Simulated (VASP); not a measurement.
VASP inputs for SrZn2N2 (strained database structure)

INCAR

```
EDIFF = 1E-7
LASPH = .TRUE.
LCHARG = .FALSE.
ISMEAR = -1
PREC = Accurate
IBRION = -1
ISIF = 2
NELM = 120
LREAL = .FALSE.
LWAVE = .FALSE.
ENCUT = 520
SIGMA = 0.02
NBANDS = 30
NSW = 0
GGA = PE
```

KPOINTS

```
KPOINTS created by Atomic Simulation Environment
0
Gamma
12 12 4
0 0 0
```

KPOINTS_OPT

```
special points
7
Reciprocal
0.0000000000 0.0000000000 0.0000000000 1
0.5000000000 0.0000000000 0.0000000000 1
0.3333333333 0.3333333333 0.0000000000 1
0.0000000000 0.0000000000 0.5000000000 1
0.5000000000 0.0000000000 0.5000000000 1
0.3333333333 0.3333333333 0.5000000000 1
0.0000000000 0.0000000000 -0.0320640000 1
```

POSCAR

```
Sr Zn N
 1.0000000000000000
     3.7185631964229424    0.0000000000000000    0.0000000000000000
    -1.8592815982114712    3.2203701936801314    0.0000000000000000
     0.0000000000000000    0.0000000000000000    6.5616766694999997
 Sr  Zn  N
   1   2   2
Cartesian
 -0.0000000000000000 -0.0000000000000000  3.2808383347499990
  1.8592815982114710  1.0734567312267105  0.8085524049117746
 -0.0000000000000000  2.1469134624534210  5.7531242645882248
  1.8592815982114710  1.0734567312267105  5.1416739539125018
 -0.0000000000000000  2.1469134624534210  1.4200027155874961
```

VASP ran with the recommended PBE PAW datasets (44 valence electrons in the cell).

Predict the results.

gap between bands v and c 0.00 eV; least direct gap 0.00 eV; pressure -9.7 GPa; largest force 0.18 eV/Å.

Band v is the last that the valence electrons fill when counted band by band, and c is the next. Levels in eV from the top of v:

```
point    v−1      v     c   c+1
    Γ  -0.13   0.00  0.00  2.24
    M  -1.58  -0.95  1.84  3.73
    K  -1.49  -1.31  3.89  3.89
    A  -0.35  -0.35  1.67  1.92
    L  -0.67  -0.63  2.04  3.27
    H  -1.50  -1.50  3.52  3.52
```

The PBE single point behind this (5 atoms in its input) took 2.6 min (wall time) on one MPI rank of Intel Xeon Platinum 8488C. Launch command: `mpirun -np 1 vasp_std`. The host was shared, so the time is rough.
